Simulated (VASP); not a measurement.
Bi8Cl8O7 (a cell with a defect), 23 atoms in the cell. The cell holds a defect, 23 atoms: a = 7.798 Å, b = 7.798 Å, c = 7.387 Å, α = 90.00°, β = 90.00°, γ = 90.00°. 

```yaml
Program: VASP 6.6.1
Task: single point
Functional: PBEsol
Potentials_or_basis: VASP PAW PBE potentials, release 64 (Bi_d, O, Cl)
Cutoff: 520 eV
k_mesh: 2 × 2 × 2
Occupations: gaussian, width 0.1 eV
Spin: no spin polarisation
Dipole_correction: no
Further_INCAR_settings: LREAL = Auto; ALGO = Fast; EDIFF = 1e-06; NBANDS = 126
```

Potentials or basis: VASP PAW PBE potentials, release 64 (Bi_d, O, Cl).

The run is started by

```bash
$ cat potpaw_PBE.64/Bi_d/POTCAR potpaw_PBE.64/O/POTCAR potpaw_PBE.64/Cl/POTCAR > POTCAR
$ mpirun -np 1 vasp_std > vasp.out
```

Hardware: 1 thread of Intel(R) Xeon(R) 6975P-C (Granite Rapids), with other jobs on the host.

Problem. Estimate the wall time of this run.

Solution. Run time: 7 min on 1 thread of Intel(R) Xeon(R) 6975P-C (Granite Rapids), on a shared host, peak memory 0.62 GiB. Counts: scf iterations 18, k points 8.
